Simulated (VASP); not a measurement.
# BAs: convergence, excitons with model screening

BAs, F-43m (no. 216), 2 atoms in the cell. PBE, BSE with a model dielectric function; PAW potentials As_GW, B_GW (PBE set). VASP 6.6.1.

Wanted: first bright excitation within 0.05 eV; spectrum broadened by 0.3 eV (imaginary part of ε) within 12 %.

k mesh of the G0W0 step: 4 × 4 × 4; Optimised for: exciton energies.

POSCAR:
```
BAs
1.0
    0.0000000000      2.3885000000      2.3885000000
    2.3885000000      0.0000000000      2.3885000000
    2.3885000000      2.3885000000      0.0000000000
As B
1 1
Direct
    0.7500000000      0.7500000000      0.7500000000
    0.0000000000      0.0000000000      0.0000000000
```

The series start from Conduction bands in the pairs: 4; Valence bands in the pairs: 3; Largest pair energy, which also ends the spectrum (eV): 25; Cutoff of the response function (eV): 120; Grid for exchange-like terms: Normal; k mesh: 6 × 6 × 6. Each series keeps the choices made before it, and each single choice may use up half of a tolerance. Times cover all steps of a run.

## Conduction bands in the pairs

| Conduction bands in the pairs | First bright excitation (eV) | Spectrum broadened by 0.3 eV (imaginary part of ε), largest deviation against the largest value | Time (s) |
|---|---|---|---|
| 1 | 3.436 | 22 % | 42 |
| 2 | 3.435 | 10 % | 45 |
| 4 | 3.435 | 2 % | 58 |
| 8 (reference) | 3.435 | 0 % | 114 |

## Valence bands in the pairs

| Valence bands in the pairs | First bright excitation (eV) | Spectrum broadened by 0.3 eV (imaginary part of ε), largest deviation against the largest value | Time (s) |
|---|---|---|---|
| 1 | 3.437 | 38 % | 45 |
| 2 | 3.434 | 3.5 % | 51 |
| 3 | 3.435 | 0.57 % | 58 |
| 4 (reference) | 3.435 | 0 % | 70 |

## Largest pair energy, which also ends the spectrum (eV)

| Largest pair energy, which also ends the spectrum (eV) | First bright excitation (eV) | Spectrum broadened by 0.3 eV (imaginary part of ε), largest deviation against the largest value | Time (s) |
|---|---|---|---|
| 9 | 3.435 | 16 % | 47 |
| 13 | 3.434 | 1.2 % | 48 |
| 18 | 3.434 | 0.071 % | 50 |
| 25 (reference) | 3.434 | 0 % | 51 |

## Cutoff of the response function (eV)

| Cutoff of the response function (eV) | First bright excitation (eV) | Spectrum broadened by 0.3 eV (imaginary part of ε), largest deviation against the largest value | Time (s) |
|---|---|---|---|
| 40 | 3.429 | 22 % | 48 |
| 80 | 3.434 | 1.2 % | 48 |
| 120 | 3.434 | 0.8 % | 48 |
| 180 (reference) | 3.435 | 0 % | 54 |

## Grid for exchange-like terms

| Grid for exchange-like terms | First bright excitation (eV) | Spectrum broadened by 0.3 eV (imaginary part of ε), largest deviation against the largest value | Time (s) |
|---|---|---|---|
| Normal | 3.434 | 0 % | 48 |
| Fast | 3.434 | 0.0096 % | 43 |

## k mesh

| k mesh | First bright excitation (eV) | Spectrum broadened by 0.3 eV (imaginary part of ε), largest deviation against the largest value | Time (s) |
|---|---|---|---|
| 4 × 4 × 4 | 3.290 | 99 % | 36 |
| 6 × 6 × 6 | 3.434 | 18 % | 48 |
| 8 × 8 × 8 (reference) | 3.500 | 0 % | 136 |

## Question

The rows run from the loosest to the tightest (no order: grid for exchange-like terms). For each series: choose the loosest value from which every tighter one stays within half of the tolerance; where there is no order, keep the first row unless others stay within half of the tolerance and take at least 30 % less time, and then take the fastest.

## Answer

- Conduction bands in the pairs: 4
- Valence bands in the pairs: 2
- Largest pair energy, which also ends the spectrum (eV): 13
- Cutoff of the response function (eV): 80
- Grid for exchange-like terms: Normal
- k mesh: 8 × 8 × 8, the tightest run, since the next looser one is off by more than half of the tolerance (convergence isn't shown beyond it)

## All choices together

| Input | First bright excitation (eV) | Spectrum broadened by 0.3 eV (imaginary part of ε), largest deviation against the largest value | Time (s) |
|---|---|---|---|
| no scissor, one pair of bands, coarse mesh (naive) | 2.883 | 56 % | 34 |
| chosen settings | 3.500 | 3.2 % | 136 |
| reference settings throughout | 3.500 | 0 % | 1173 |

The chosen settings stay within the tolerance of the reference run, but the reference itself isn't shown to be converged in: k mesh.

## The input

INCAR.step1:
```
PREC = Accurate
ENCUT = 320
ISMEAR = 0
SIGMA = 0.02
EDIFF = 1E-8
LASPH = True
KPAR = 4
LWAVE = False
LCHARG = False
LEPSILON = True
LRPA = True
```

INCAR.step2, as INCAR.step1 but for:
```
- LWAVE = False
- LEPSILON = True
- LRPA = True
+ LWAVE = True
```

INCAR.step3:
```
PREC = Accurate
ENCUT = 320
ISMEAR = 0
SIGMA = 0.02
EDIFF = 1E-7
LASPH = True
KPAR = 4
LWAVE = True
LCHARG = False
ALGO = Exact
NELM = 1
LOPTICS = True
ISTART = 1
NBANDS = 64
NEDOS = 2000
```

INCAR.step4:
```
PREC = Accurate
ENCUT = 320
ISMEAR = 0
SIGMA = 0.02
LASPH = True
KPAR = 4
LWAVE = True
LCHARG = False
ALGO = EVGW0
NELMGW = 1
ISTART = 1
NBANDS = 64
ENCUTGW = 120
NOMEGA = 96
OMEGAMAX = 30
NBANDSGW = 20
PRECFOCK = Fast
```

INCAR.step5:
```
PREC = Accurate
ENCUT = 320
ISMEAR = 0
SIGMA = 0.02
EDIFF = 1E-7
LASPH = True
KPAR = 4
LWAVE = True
LCHARG = False
LOPTICS = True
NBANDS = 16
NEDOS = 2000
```

INCAR.step6:
```
PREC = Accurate
ENCUT = 320
ISMEAR = 0
SIGMA = 0.02
EDIFF = 1E-7
LASPH = True
KPAR = 4
LWAVE = False
LCHARG = False
ALGO = TDHF
NBANDS = 16
NBANDSO = 2
NBANDSV = 4
IBSE = 2
NBSEEIG = 4
LHARTREE = True
LADDER = True
LFXC = False
LHFCALC = True
LMODELHF = True
AEXX = 0.1078
HFSCREEN = 1.26
SCISSOR = 0.417
ENCUTGW = 80
PRECFOCK = Normal
ANTIRES = 0
OMEGAMAX = 13
CSHIFT = 0.15
NOMEGA = 1000
ISTART = 1
```

KPOINTS.step1:
```
k-points
0
Gamma
  10 10 10
```

KPOINTS.step2:
```
k-points
0
Gamma
  4 4 4
```

KPOINTS.step5:
```
Automatic mesh
0
Gamma
  8 8 8
  0 0 0
```

Commands (each step's output is kept before the next begins):
```
cat potpaw_PBE.64/As_GW/POTCAR potpaw_PBE.64/B_GW/POTCAR > POTCAR
cp INCAR.step1 INCAR
cp KPOINTS.step1 KPOINTS
mpirun -np 4 vasp_std > vasp.out
rm WAVECAR CHG
cp INCAR.step2 INCAR
cp KPOINTS.step2 KPOINTS
mpirun -np 4 vasp_std > vasp.out
cp INCAR.step3 INCAR
mpirun -np 4 vasp_std > vasp.out
cp INCAR.step4 INCAR
mpirun -np 4 vasp_std > vasp.out
rm W*.tmp WAVECAR CHG WAVEDER
cp INCAR.step5 INCAR
cp KPOINTS.step5 KPOINTS
mpirun -np 4 vasp_std > vasp.out
cp INCAR.step6 INCAR
mpirun -np 4 vasp_std > vasp.out
```

Limits: The 8×8×8 mesh is coarse for a spectrum: peaks stand apart that a denser mesh merges; the scissor comes from a small G0W0 step, so absolute energies aren't converged; the pairs hold 2 valence and 4 conduction bands, and what lies beyond is missing from ε; spectra are compared up to 13 eV; SCISSOR follows the smallest gap; the direct gap's correction is 0.77 eV, so direct excitations lie about 0.4 eV too low; so few valence bands can cut through the threefold valence top of a cubic crystal, which spoils intensities and symmetry; the energy is what holds.

The chosen input took VASP 6.6.1 136 s on 4 cores (Intel Xeon Platinum 8375C @ 2.90GHz (Ice Lake)), a shared host.

## An input that fails: no ladder

It runs to its end, but against the unchanged starting input it is off by 0.256 eV in the first bright excitation, 61 % in the spectrum broadened by 0.3 eV (imaginary part of ε).

Changes against the starting input:
```
(step 6)
- LADDER = True
+ LADDER = False
```
